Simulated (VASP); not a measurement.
# HfB2: molecular dynamics, part 3 of 3

How do the atoms of HfB2 move at these temperatures? The start is a cell from a database of measured crystal structures.

VASP 6.6.1; PBEsol; plane waves and PAW (Hf, B).

So far. Step 2 (Relax the host): The run ended after 4 ionic steps, 0.006 eV below its first step, once forces and stress met EDIFFG = -0.02.

## Step 3: Molecular dynamics (continued)

OUTCAR, selected parts (step 3):

```text
 Found      8 irreducible k-points:

   k-points           NKPTS =      8   k-points in BZ     NKDIM =      8   number of bands    NBANDS=     88

   dimension x,y,z NGX =    32 NGY =   32 NGZ =   70
   dimension x,y,z NGXF=    64 NGYF=   64 NGZF=  140

   ENCUT  =  420.0 eV  30.87 Ry    5.56 a.u.  10.74 10.74 23.36*2*pi/ulx,y,z

   NELECT =     120.0000    total number of electrons

 E-fermi :   7.5604

 k-point     1 :       0.0000    0.0000    0.0000
  band No.  band energies     occupation
    ...
     56       5.6695      2.00000
     57       5.7690      2.00000
     58       5.8480      2.00000
     59       6.5983      2.00000
     60       6.6353      2.00000
     61       9.0592      0.00000
     62       9.1264      0.00000
     63       9.2579      0.00000
     64       9.3598      0.00000
     65       9.3967      0.00000
    ...

 k-point     2 :       0.5000   -0.0000    0.0000
  band No.  band energies     occupation
    ...
     56       5.6206      2.00000
     57       6.2061      2.00000
     58       6.2327      2.00000
     59       7.3593      1.98138
     60       7.4885      1.68292
     61       8.3794      0.00000
     62       8.4930      0.00000
     63       9.1595      0.00000
     64       9.2155      0.00000
     65       9.3449      0.00000
    ...

  Total        0.7583645      0.2732382    -10.3000609     -7.4365031      3.5277665     -5.1115637
  in kB        3.4181087      1.2315423    -46.4245441    -33.5178858     15.9003869    -23.0388942
  external PRESSURE =     -13.9249644 kB  Pullay stress =       0.0000000 kB

  energy-cutoff  :      420.00
  volume of cell :      355.47
      direct lattice vectors                 reciprocal lattice vectors
    -4.573314273  2.666540406  3.538458516     0.000000000  0.183778065  0.144115965
     4.626936796 -2.750270021  3.507170804     0.160906070  0.087863729  0.141751512
     4.759119639  8.243037014-10.511600147     0.053685934  0.091179664  0.000674981

 POSITION                                       TOTAL-FORCE (eV/Angst)
 -----------------------------------------------------------------------------------
      0.14802      0.17040     -0.04386        -1.181131     -0.454617      0.524159
      0.00298      0.08994      3.48754         2.634237     -0.489223      0.179006
     -1.41399      2.81006      0.03282         0.282067      0.457025     -0.386361
      3.26324      0.13072     -0.01591        -0.201257     -0.174658      0.109365
      1.72573      2.83607     -3.56164        -0.155367      0.326463      0.603430
      1.70016      2.87711      0.00820         0.801308     -0.623750     -0.036024
      0.27269      5.52501     -3.56455        -1.079118      1.376469      1.211744
      4.80155      2.91419     -3.53121        -0.133407     -0.585859     -0.163904
      3.23556      5.61614     -6.98117         0.573954      0.618322     -1.253542
      3.33726      5.57725     -3.58513        -0.705109      0.475283      1.178904
      1.77607      8.35511     -6.99677        -0.236245     -0.323786     -0.581600
      6.36350      5.59304     -7.01640         0.025508      1.077799     -0.192359
      1.69292      0.93181      1.72341        -0.105496      1.216268      0.302181
     -2.82166      3.69829      1.87374        -0.932036      0.878382     -1.179491
      0.19136      3.72141      1.78897         0.610822     -0.274913     -0.427180
      0.23061      3.75557     -1.71095        -0.813202      0.102600     -0.725371
      3.30738      3.81024     -1.80905        -0.428147     -0.775546      0.661825
     -1.29154      6.47363     -1.77781        -0.780790     -0.572099      0.017739
      1.78640      6.48821     -1.83493        -0.588769     -0.522755      0.931454
      1.77235      6.58855     -5.26619        -0.220650     -1.120908     -0.056816
      4.85492      6.52916     -5.31065         0.025320      0.470842      0.628537
      0.29981      9.17385     -5.20684        -1.087840      0.780028     -0.573909
     -1.39783      1.00258      5.24530         0.361698      0.047170      0.518648
     -1.45252      0.94270      1.77969         0.391249      1.147262     -0.630919
      0.18470      1.90176      1.71378        -0.536240     -0.147401      0.411874
      4.80296     -0.76256      1.73403        -0.176583     -0.539495      0.213095
      3.29547      1.98853     -1.66257        -0.825328     -0.235697     -1.283539
      3.22732      1.85385      1.73234         1.084307      0.721908      0.212506
      1.75833      4.67985     -1.76376         0.045367      0.031082     -0.072661
      6.33768      1.96801     -1.81749         0.279585     -0.073120      0.494525
      4.74101      4.77134     -5.27697         1.775241     -1.168203     -0.457056
      4.82929      4.66505     -1.76241         0.486263      0.259084      0.243847
      3.33762      7.48581     -5.18334        -0.149361     -0.794936     -0.911172
      7.86346      4.67456     -5.29515         1.220670      0.047315      0.272088
      1.64033     -0.79155      1.63811        -0.031602     -0.324355      1.347281
      1.69434     -0.80093      5.34366        -0.159055     -0.822948     -1.099212
 -----------------------------------------------------------------------------------
    total drift:                                0.070866      0.009033      0.031097

  FREE ENERGIE OF THE ION-ELECTRON SYSTEM (eV)
  ---------------------------------------------------
  free  energy   TOTEN  =      -333.8032719276 eV

  energy  without entropy=     -333.7774364153  energy(sigma->0) =     -333.79035417

[... 7 further parts left out ...]
```

Under PSTRESS the energies of the steps are enthalpies, with the pressure-volume term.

Rows from the run:

```csv
time (fs),T (K),potential (meV/atom)
1.0,506,0.0
15.0,282,37.5
29.0,362,39.2
43.0,274,65.5
57.0,399,50.5
71.0,375,46.9
85.0,438,44.3
99.0,432,41.3
112.0,361,48.8
126.0,355,53.4
140.0,406,45.9
154.0,429,47.5
168.0,450,45.2
182.0,310,56.6
196.0,397,51.9
210.0,453,45.6
```

Positions (Å) and forces (eV/Å) at 210.0 fs:

```xyz
36
Lattice="-4.573 2.667 3.538 4.627 -2.750 3.507 4.759 8.243 -10.512" Properties=species:S:1:pos:R:3:forces:R:3 pbc="T T T"
Hf    0.148    0.170   -0.044   -1.181   -0.455    0.524
Hf    0.003    0.090    3.488    2.634   -0.489    0.179
Hf   -1.414    2.810    0.033    0.282    0.457   -0.386
Hf    3.263    0.131   -0.016   -0.201   -0.175    0.109
Hf    1.726    2.836   -3.562   -0.155    0.326    0.603
Hf    1.700    2.877    0.008    0.801   -0.624   -0.036
Hf    0.273    5.525   -3.565   -1.079    1.376    1.212
Hf    4.802    2.914   -3.531   -0.133   -0.586   -0.164
Hf    3.236    5.616   -6.981    0.574    0.618   -1.254
Hf    3.337    5.577   -3.585   -0.705    0.475    1.179
Hf    1.776    8.355   -6.997   -0.236   -0.324   -0.582
Hf    6.363    5.593   -7.016    0.026    1.078   -0.192
B     1.693    0.932    1.723   -0.105    1.216    0.302
B    -2.822    3.698    1.874   -0.932    0.878   -1.179
B     0.191    3.721    1.789    0.611   -0.275   -0.427
B     0.231    3.756   -1.711   -0.813    0.103   -0.725
B     3.307    3.810   -1.809   -0.428   -0.776    0.662
B    -1.292    6.474   -1.778   -0.781   -0.572    0.018
B     1.786    6.488   -1.835   -0.589   -0.523    0.931
B     1.772    6.589   -5.266   -0.221   -1.121   -0.057
B     4.855    6.529   -5.311    0.025    0.471    0.629
B     0.300    9.174   -5.207   -1.088    0.780   -0.574
B    -1.398    1.003    5.245    0.362    0.047    0.519
B    -1.453    0.943    1.780    0.391    1.147   -0.631
B     0.185    1.902    1.714   -0.536   -0.147    0.412
B     4.803   -0.763    1.734   -0.177   -0.539    0.213
B     3.295    1.989   -1.663   -0.825   -0.236   -1.284
B     3.227    1.854    1.732    1.084    0.722    0.213
B     1.758    4.680   -1.764    0.045    0.031   -0.073
B     6.338    1.968   -1.817    0.280   -0.073    0.495
B     4.741    4.771   -5.277    1.775   -1.168   -0.457
B     4.829    4.665   -1.762    0.486    0.259    0.244
B     3.338    7.486   -5.183   -0.149   -0.795   -0.911
B     7.863    4.675   -5.295    1.221    0.047    0.272
B     1.640   -0.792    1.638   -0.032   -0.324    1.347
B     1.694   -0.801    5.344   -0.159   -0.823   -1.099
```

Numbers from this step:

* electronic cycles: 856
* electrons: 120
* mean temperature over the second half: 388.2 K
* mean potential energy over the second half: -9.268 eV/atom
* mean volume: 9.868 Å³/atom
* mean pressure: -0.6429 GPa

Second half of the stage. The pair distribution g(r) by r; read off at these points:

```csv
r (Å),B-B,B-Hf,Hf-Hf
0.04,0,0,0
0.21,0,0,0
0.47,0,0,0
0.64,0,0,0
0.90,0,0,0
1.07,0,0,0
1.24,0,0,0
1.50,0,0,0
1.67,0.539,0,0
1.84,5.81,0,0
2.10,0,0,0
2.27,0,0.032,0
2.53,0,12.3,0
2.70,0,0.305,0
2.87,0,0,0
3.13,4.21,0,9.88
3.30,0.222,0,0.216
3.47,1.04,0,1.21
3.56,1.88,0,1.5
3.73,0.513,0.002,0
3.90,2.13,1.32,0
4.16,0.093,0.454,0
4.33,0,0.002,0
4.50,0.166,0,0.31
4.76,3.91,0,4.20
4.93,0.828,0.438,0.027
5.10,0.836,6.10,0
5.36,0.944,0.17,1.48
5.53,0.396,2.22,0.514
5.79,0.497,0.023,0
5.96,1.81,0,0
```

Beyond half the shortest lattice vector, 3.2 Å, g(r) counts periodic images.

The mean square displacement (Hf) oscillates, so the rows of the table below give means over windows of 10 fs about each position, cut where the curve ends. Its maxima inside the range that stand out by 2 % of the span (fs: Å²): 42.0: 0.0073, 119.0: 0.0057, 182.0: 0.0059. Its minima: 90.0: 0.0035, 156.0: 0.005, 205.0: 0.0049.

From every step, with the plain mean of all displacements taken off; figures from the saved frames alone differ a little. The mean square displacement by time; means over each step:

```csv
time (fs),Hf (Å²),B (Å²)
10,0.00101,0.00503
20,0.00331,0.00485
30,0.00593,0.00367
40,0.00719,0.00638
50,0.00662,0.00620
60,0.00519,0.00703
70,0.00392,0.00738
80,0.00353,0.00557
90,0.00357,0.00579
100,0.00436,0.00626
110,0.00548,0.00623
120,0.00561,0.00629
130,0.00520,0.00742
140,0.00503,0.00715
150,0.00500,0.00670
160,0.00518,0.00561
170,0.00559,0.00688
180,0.00587,0.00771
190,0.00547,0.00584
200,0.00497,0.00655
```

## Step 4: Outcome

```yaml
stage_1_npt_500_to_500_k: mean temperature over the second half 388 K, mean pressure -0.643 GPa, mean volume 9.87 Å³/atom
```

**Reading.** Over the second half of the last stage the temperature averages 388 K, against a target of 500 K at its end. The stage lasts 209 fs, and over its second half the mean square displacements average 0.0053 Å² for Hf and 0.0066 Å² for B. In the last stage all atoms vibrate about fixed places. The run is short and the cell small, so averages carry sampling noise and a crystal can overheat past its melting point. The mean temperature lies 22 % under its target: the short run had not settled, so its averages are not those of equilibrium. Pair distances beyond half the cell's width count periodic images.

Run times and hardware (VASP, PBEsol, HfB2, cutoff 420 eV), all on 4 MPI ranks of Intel Xeon 6975P-C (Granite Rapids), shared host:

| run | atoms | k-mesh | wall time |
| --- | --- | --- | --- |
| cell relaxation | 3 | 7×7×6 | 4.4 s |
| dynamics of 210 steps | 36 | 2×2×2 | 27 min |

[Lines on the potential files, build, host, timing and source positions are cut from VASP's logs without a mark.]

[Logs are printed without paths, hosts, clocks, repeated set-up lines and the standing remarks that a program may print on its own settings, such as how far it seeks lower states.]

[Hosts, paths, dates, database ids (printed as entryN), source tags and the programs' standing remarks are cut or masked in the printed files.]

[Runs that stopped without an error message from VASP are left out.]
